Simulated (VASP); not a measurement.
# BaHg (Pm-3m) in VASP: further runs

The runs below take BaHg through single point, with PBEsol.

All numbers are computed with VASP 6.6.1; they aren't measurements. Logs are shortened: lines on timing, memory, paths and dates and some standing lists are left out, and cuts for length are marked.

### Step 1. The cell of the first run

The structure is cubic, space group Pm-3m (No. 221). Conventional cell: a = 3.944 Å, b = 3.944 Å, c = 3.944 Å, α = 90.00°, β = 90.00°, γ = 90.00°. Within 4.5 Å of Ba (site symmetry m-3m) lie 8 Hg at 3.42 Å and 6 Ba at 3.94 Å. Hg (site symmetry m-3m) has 8 Ba at 3.42 Å and 6 Hg at 3.94 Å within 4.5 Å.

### Step 2. Single point, PBEsol

Input file INCAR:

```
  PREC = Accurate
  ENCUT = 520
  EDIFF = 1E-6
  ISMEAR = -1
  SIGMA = 0.1
  LREAL = False
  LASPH = True
  NELM = 100
  ALGO = Normal
  ISIF = 2
  LWAVE = False
  LCHARG = False
  GGA = PS
  NBANDS = 18
```

Input file KPOINTS:

```
regular mesh
0
Gamma
  12 12 12
```

Input file POSCAR:

```
BaHg
1.0
    3.9443528156      0.0000000000      0.0000000000
    0.0000000000      3.9443528156      0.0000000000
    0.0000000000      0.0000000000      3.9443528156
Ba Hg
1 1
Direct
    0.0000000000      0.0000000000      0.0000000000
    0.5000000000      0.5000000000      0.5000000000
```

Potentials or basis: VASP PAW PBE potentials, release 64 (Ba_sv, Hg).

Command:

```sh
> cat potpaw_PBE.64/Ba_sv/POTCAR potpaw_PBE.64/Hg/POTCAR > POTCAR
> mpirun -np 1 vasp_std > vasp.out
```

OUTCAR:

```text
PREC = Accurate
   ENCUT = 520
   EDIFF = 1E-6
   ISMEAR = -1
   LREAL = False
   LASPH = True
   NELM = 100
   ISIF = 2
   GGA = PS

 ion  position               nearest neighbor table
   1  0.000  0.000  0.000-   2 3.42   2 3.42   2 3.42   2 3.42   2 3.42   2 3.42   2 3.42   2 3.42

   2  0.500  0.500  0.500-   1 3.42   1 3.42   1 3.42   1 3.42   1 3.42   1 3.42   1 3.42   1 3.42

  LATTYP: Found a simple cubic cell.
 ALAT       =     3.9443528156

  Lattice vectors:

 A1 = (   3.9443528156,   0.0000000000,   0.0000000000)
 A2 = (   0.0000000000,   3.9443528156,   0.0000000000)
 A3 = (   0.0000000000,   0.0000000000,   3.9443528156)

Analysis of symmetry for initial positions (statically):
=====================================================================
 Subroutine PRICEL returns:
 Original cell was already a primitive cell.

 Routine SETGRP: Setting up the symmetry group for a
 simple cubic supercell.

 Subroutine GETGRP returns: Found 48 space group operations
 (whereof 48 operations were pure point group operations)
 out of a pool of 48 trial point group operations.

The static configuration has the point symmetry O_h .

Analysis of symmetry for dynamics (positions and initial velocities):
=====================================================================
 Subroutine PRICEL returns:
 Original cell was already a primitive cell.

 Routine SETGRP: Setting up the symmetry group for a
 simple cubic supercell.

 Subroutine GETGRP returns: Found 48 space group operations
 (whereof 48 operations were pure point group operations)
 out of a pool of 48 trial point group operations.

The dynamic configuration has the point symmetry O_h .

 Subroutine INISYM returns: Found 48 space group operations
 (whereof 48 operations are pure point group operations),
 and found     1 'primitive' translations

----------------------------------------------------------------------------------------

                                     Primitive cell

  volume of cell :      61.3659

  direct lattice vectors                    reciprocal lattice vectors
     3.944352816  0.000000000  0.000000000     0.253527016  0.000000000  0.000000000
     0.000000000  3.944352816  0.000000000     0.000000000  0.253527016  0.000000000
     0.000000000  0.000000000  3.944352816     0.000000000  0.000000000  0.253527016

  length of vectors
     3.944352816  3.944352816  3.944352816     0.253527016  0.253527016  0.253527016

  position of ions in fractional coordinates (direct lattice)
     0.000000000  0.000000000  0.000000000
     0.500000000  0.500000000  0.500000000

  ion indices of the primitive-cell ions
   primitive index   ion index
                 1           1
                 2           2

----------------------------------------------------------------------------------------

 KPOINTS: regular mesh

Automatic generation of k-mesh.
 Grid dimensions read from file:
 generate k-points for:   12   12   12

 Generating k-lattice:

  Cartesian coordinates                     Fractional coordinates (reciprocal lattice)
     0.021127251  0.000000000  0.000000000     0.083333333  0.000000000  0.000000000
     0.000000000  0.021127251  0.000000000     0.000000000  0.083333333  0.000000000
     0.000000000  0.000000000  0.021127251     0.000000000  0.000000000  0.083333333

  Length of vectors
     0.021127251  0.021127251  0.021127251

  Shift w.r.t. Gamma in fractional coordinates (k-lattice)
     0.000000000  0.000000000  0.000000000

 Subroutine IBZKPT returns following result:
 ===========================================

 Found     84 irreducible k-points:

 Following reciprocal coordinates:
            Coordinates               Weight
  0.000000  0.000000  0.000000      1.000000
  0.083333  0.000000  0.000000      6.000000
  0.166667  0.000000  0.000000      6.000000
  0.250000  0.000000  0.000000      6.000000
  0.333333  0.000000  0.000000      6.000000
  0.416667  0.000000  0.000000      6.000000
[... 16 lines left out ...]
  0.333333  0.333333  0.000000     12.000000
  0.416667  0.333333  0.000000     24.000000
 [... further k-points ...]
   k-points           NKPTS =     84   k-points in BZ     NKDIM =     84   number of bands    NBANDS=     18
   number of dos      NEDOS =    301   number of ions     NIONS =      2
   total plane-waves  NPLWV =  27000
   dimension x,y,z NGX =    30 NGY =   30 NGZ =   30
   dimension x,y,z NGXF=    60 NGYF=   60 NGZF=   60
   ions per type =               1   1
   NGX,Y,Z   is equivalent  to a cutoff of  12.64, 12.64, 12.64 a.u.
   NGXF,Y,Z  is equivalent  to a cutoff of  25.29, 25.29, 25.29 a.u.
 SYSTEM =  unknown system
   PREC   = accura    normal or accurate (medium, high low for compatibility)
   ISTART =      0    job   : 0-new  1-cont  2-samecut
   ICHARG =      2    charge: 1-file 2-atom 10-const
   ISPIN  =      1    spin polarized calculation?
   LNONCOLLINEAR =      F non collinear calculations
   LSORBIT =      F    spin-orbit coupling
   LASPH  =      T    aspherical Exc in radial PAW
   ENCUT  =  520.0 eV  38.22 Ry    6.18 a.u.   7.33  7.33  7.33*2*pi/ulx,y,z
   NELM   =    100;   NELMIN=  2; NELMDL= -5     # of ELM steps
   EDIFF  = 0.1E-05   stopping-criterion for ELM
   LREAL  =      F    real-space projection
   EDIFFG = 0.1E-04   stopping-criterion for IOM
   NSW    =      0    number of steps for IOM
   IBRION =     -1    ionic relax: 0-MD 1-quasi-New 2-CG
   NFREE  =      0    steps in history (QN), initial steepest desc. (CG)
   ISIF   =      2    stress and relaxation
   ISYM   =      2    0-nonsym 1-usesym 2-fastsym
   POTIM  = 0.5000    time-step for ionic-motion
   TEBEG  =    0.0;   TEEND  =   0.0 temperature during run
   PSTRESS=    0.0 pullay stress
   NELECT =      22.0000    total number of electrons
   NUPDOWN=      -1.0000    fix difference up-down
   EMIN   =  10.00;   EMAX   =-10.00  energy-range for DOS
   EFERMI =   0.00;   METHOD = LEGACY
   ISMEAR =    -1;   SIGMA  =   0.10  broadening in eV -4-tet -1-fermi 0-gaus
   EFERMI_NEDOS =   21; number of points for ismear=-14 and -15
   IALGO  =     38    algorithm
   IMIX   =      4    mixing-type and parameters
     AMIX     =   0.40;   BMIX     =  1.00
     AMIX_MAG =   1.60;   BMIX_MAG =  1.00
  volume/ion in A,a.u.               =      30.68       207.06
  Fermi-wavevector in a.u.,A,eV,Ry     =   1.162983  2.197719 18.402275  1.352529
  Thomas-Fermi vector in A             =   2.299538
   LORBIT       =      0    0 simple, 1 ext, 2 COOP (PROOUT), +10 PAW based schemes
   GGA     = PS    functional components
   LHFCALC =     F    Hartree Fock is set to
   AEXX    =    0.0000 exact exchange contribution
   IVDW    =     0    specifies the selected vdW correction
   LEPSILON=     F    determine dielectric tensor
   LRPA    =     F    only Hartree local field effects (RPA)
 non-spin polarized calculation
  energy-cutoff  :      520.00
  volume of cell :       61.37
 maximum number of plane-waves:      1675
 NGX is ok and might be reduce to    30
   NGX = 15   NGY = 15   NGZ = 15

 number of electron      22.0000002 magnetization

 Free energy of the ion-electron system (eV)
  ---------------------------------------------------
  ext. energy  EPLUGINS =         0.00000000
  ---------------------------------------------------
  free energy    TOTEN  =        -3.74559662 eV

  energy without entropy =       -3.70191590  energy(sigma->0) =       -3.72375626

 E-fermi :   3.4066     XC(G=0):  -9.9968

 val. band max:        3.3962861304   @ k =   0.5000   0.4167   0.1667
 cond. band min:       3.4272356267   @ k =   0.5000   0.5000   0.3333
 fundamental gap:      0.0309494962
 Fermi energy:         3.4066486524

 k-point     1 :       0.0000    0.0000    0.0000
  band No.  band energies     occupation
      1     -24.7644      2.00000
      2      -9.6902      2.00000
      3      -9.6902      2.00000
      4      -9.6902      2.00000
      5      -4.1868      2.00000
      6      -4.1868      2.00000
[... 10 lines left out ...]
     17       8.9667      0.00000
     18       8.9667      0.00000

 k-point     2 :       0.0833    0.0000    0.0000
  band No.  band energies     occupation
      1     -24.7596      2.00000
      2      -9.7670      2.00000
      3      -9.6873      2.00000
      4      -9.6873      2.00000
      5      -4.1809      2.00000
      6      -4.1560      2.00000
[... 10 lines left out ...]
     17       9.5189      0.00000
     18       9.5189      0.00000

 k-point     3 :       0.1667    0.0000    0.0000
  band No.  band energies     occupation
      1     -24.7465      2.00000
      2      -9.9661      2.00000
      3      -9.6792      2.00000
      4      -9.6792      2.00000
      5      -4.1646      2.00000
      6      -4.0724      2.00000
[... 10 lines left out ...]
     17      10.3691      0.00000
     18      10.3691      0.00000

 k-point     4 :       0.2500    0.0000    0.0000
  band No.  band energies     occupation
      1     -24.7285      2.00000
      2     -10.2175      2.00000
      3      -9.6683      2.00000
      4      -9.6683      2.00000
      5      -4.1421      2.00000
      6      -3.9599      2.00000
[... 375 lines left out ...]
      4      -9.5818      2.00000
      5      -4.0420      2.00000
      6      -3.9572      2.00000
[... 10 lines left out ...]
     17      10.4275      0.00000
     18      11.7503      0.00000

 k-point    23 :       0.3333    0.3333    0.0000
  band No.  band energies     occupation
      1     -24.6609      2.00000
      2     -10.3265      2.00000
      3     -10.2421      2.00000
      4      -9.5763      2.00000
      5      -4.0539      2.00000
      6      -3.9780      2.00000
[... 10 lines left out ...]
     17       9.5454      0.00000
     18      11.4096      0.00000

 k-point    24 :       0.4167    0.3333    0.0000
  band No.  band energies     occupation
      1     -24.6487      2.00000
      2     -10.4255      2.00000
      3     -10.2393      2.00000
      4      -9.5560      2.00000
      5      -4.0578      2.00000
      6      -4.0135      2.00000
[... 10 lines left out ...]
     17       9.7262      0.00000
     18      10.8848      0.00000

 [... further k-points ...]

------------------------ aborting loop because EDIFF is reached ----------------------------------------

  FORCE on cell =-STRESS in cart. coord.  units (eV):
  Direction    XX          YY          ZZ          XY          YZ          ZX
  --------------------------------------------------------------------------------------
  -------------------------------------------------------------------------------------
  Total        1.7792582      1.7792582      1.7792582      0.0000000     -0.0000000      0.0000000
  in kB       46.4539122     46.4539122     46.4539122      0.0000000     -0.0000000      0.0000000
  external PRESSURE =      46.4539122 kB  Pullay stress =       0.0000000 kB

 VOLUME and BASIS-vectors are now :
 -----------------------------------------------------------------------------
  energy-cutoff  :      520.00
  volume of cell :       61.37
      direct lattice vectors                 reciprocal lattice vectors
     3.944352816  0.000000000  0.000000000     0.253527016  0.000000000  0.000000000
     0.000000000  3.944352816  0.000000000     0.000000000  0.253527016  0.000000000
     0.000000000  0.000000000  3.944352816     0.000000000  0.000000000  0.253527016

 POSITION                                       TOTAL-FORCE (eV/Angst)
 -----------------------------------------------------------------------------------
      0.00000      0.00000      0.00000         0.000000      0.000000      0.000000
      1.97218      1.97218      1.97218         0.000000      0.000000      0.000000
 -----------------------------------------------------------------------------------
    total drift:                                0.000000      0.000000      0.000000

  FREE ENERGIE OF THE ION-ELECTRON SYSTEM (eV)
  ---------------------------------------------------
  free  energy   TOTEN  =        -3.7455966242 eV

  energy  without entropy=       -3.7019159037  energy(sigma->0) =       -3.72375626
```

It took 44 s on 1 thread of Intel Xeon Platinum 8488C (Sapphire Rapids), shared host; peak memory 0.23 GiB.

Results:

```yaml
Free_energy: -3.7456 eV
Pressure: 4.6 GPa
Band_gap_on_the_k_mesh: zero (band 11 reaches 4.35 eV, above the bottom of band 12 at 1.73 eV)
```

Levels at points of the mesh, in eV from the Fermi level:
| k point | band 7 | band 8 | band 9 | band 10 | band 11 | band 12 | band 13 | band 14 | band 15 | band 16 |
| --- | --- | --- | --- | --- | --- | --- | --- | --- | --- | --- |
| (0.00, 0.00, 0.00) | -7.23 | -7.23 | -7.23 | -6.67 | 0.77 | 0.77 | 4.54 | 4.54 | 4.54 | 5.56 |
| (0.50, 0.00, 0.00) | -7.18 | -7.18 | -7.15 | -4.16 | -2.22 | 0.80 | 1.59 | 1.59 | 5.41 | 6.85 |
| (0.50, 0.50, 0.00) | -7.39 | -7.39 | -6.96 | -4.77 | 0.92 | 0.92 | 1.41 | 3.90 | 3.90 | 5.86 |
| (0.50, 0.50, 0.50) | -7.16 | -6.95 | -6.95 | -2.87 | -1.68 | -1.68 | -1.68 | 7.20 | 7.20 | 7.20 |

Caveat: the PAW data sets were made with another functional, which shifts forces and pressure a little; spin-orbit coupling is left out, which moves the levels of the heavy elements.

(Part 1 of 2 ends here.)
